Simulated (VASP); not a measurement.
Input of a VASP 6.6.1 run:

The input INCAR:

```
SYSTEM = CaHBr
PREC = Accurate
ENCUT = 500
EDIFF = 1E-6
ISMEAR = 0
SIGMA = 0.05
LREAL = .False.
LASPH = .True.
NELM = 120
ALGO = Normal
ISIF = 2
LWAVE = .False.
LCHARG = .False.
GGA = PS
NBANDS = 27
GGA_COMPAT = .False.
```

Contents of KPOINTS:

```
regular mesh
0
Gamma
  6 6 4
  0 0 0
```

File POSCAR:

```
CaHBr
1.0
    3.8030021154      0.0000374309     -0.0018824264
    0.0000350099      3.8010224380      0.0003510745
   -0.0052251235      0.0009095199      7.9310658728
Ca H Br
2 2 2
Direct
    0.0003040348      0.4999538225      0.1609496683
    0.4996910975      0.0000511664      0.8390464306
   -0.0000307263      0.0000093523     -0.0000380659
    0.5000214158      0.4999940400      0.0000360642
   -0.0004874856      0.5000749629      0.6750687095
    0.5005016638     -0.0000833443      0.3249371932
```

Potentials or basis: VASP PAW PBE potentials, release 64 (Ca_sv, H, Br).

Run with:

```sh
$ cat potpaw_PBE.64/Ca_sv/POTCAR potpaw_PBE.64/H/POTCAR potpaw_PBE.64/Br/POTCAR > POTCAR
$ mpirun -np 1 vasp_std > vasp.out
```

(1) What does it give for the pressure?

(2) Predict the band gap on the k mesh.

## Answers

(1) 0.1 GPa.

(2) 3.79 eV.

Caveat: the PAW data sets were made with another functional, which shifts forces and pressure a little.

Cost: the PBEsol single point behind this (6 atoms in its input) took 1.9 min of wall time on one MPI rank of Intel Xeon Platinum 8488C (Sapphire Rapids). The host was shared, so the time is rough.
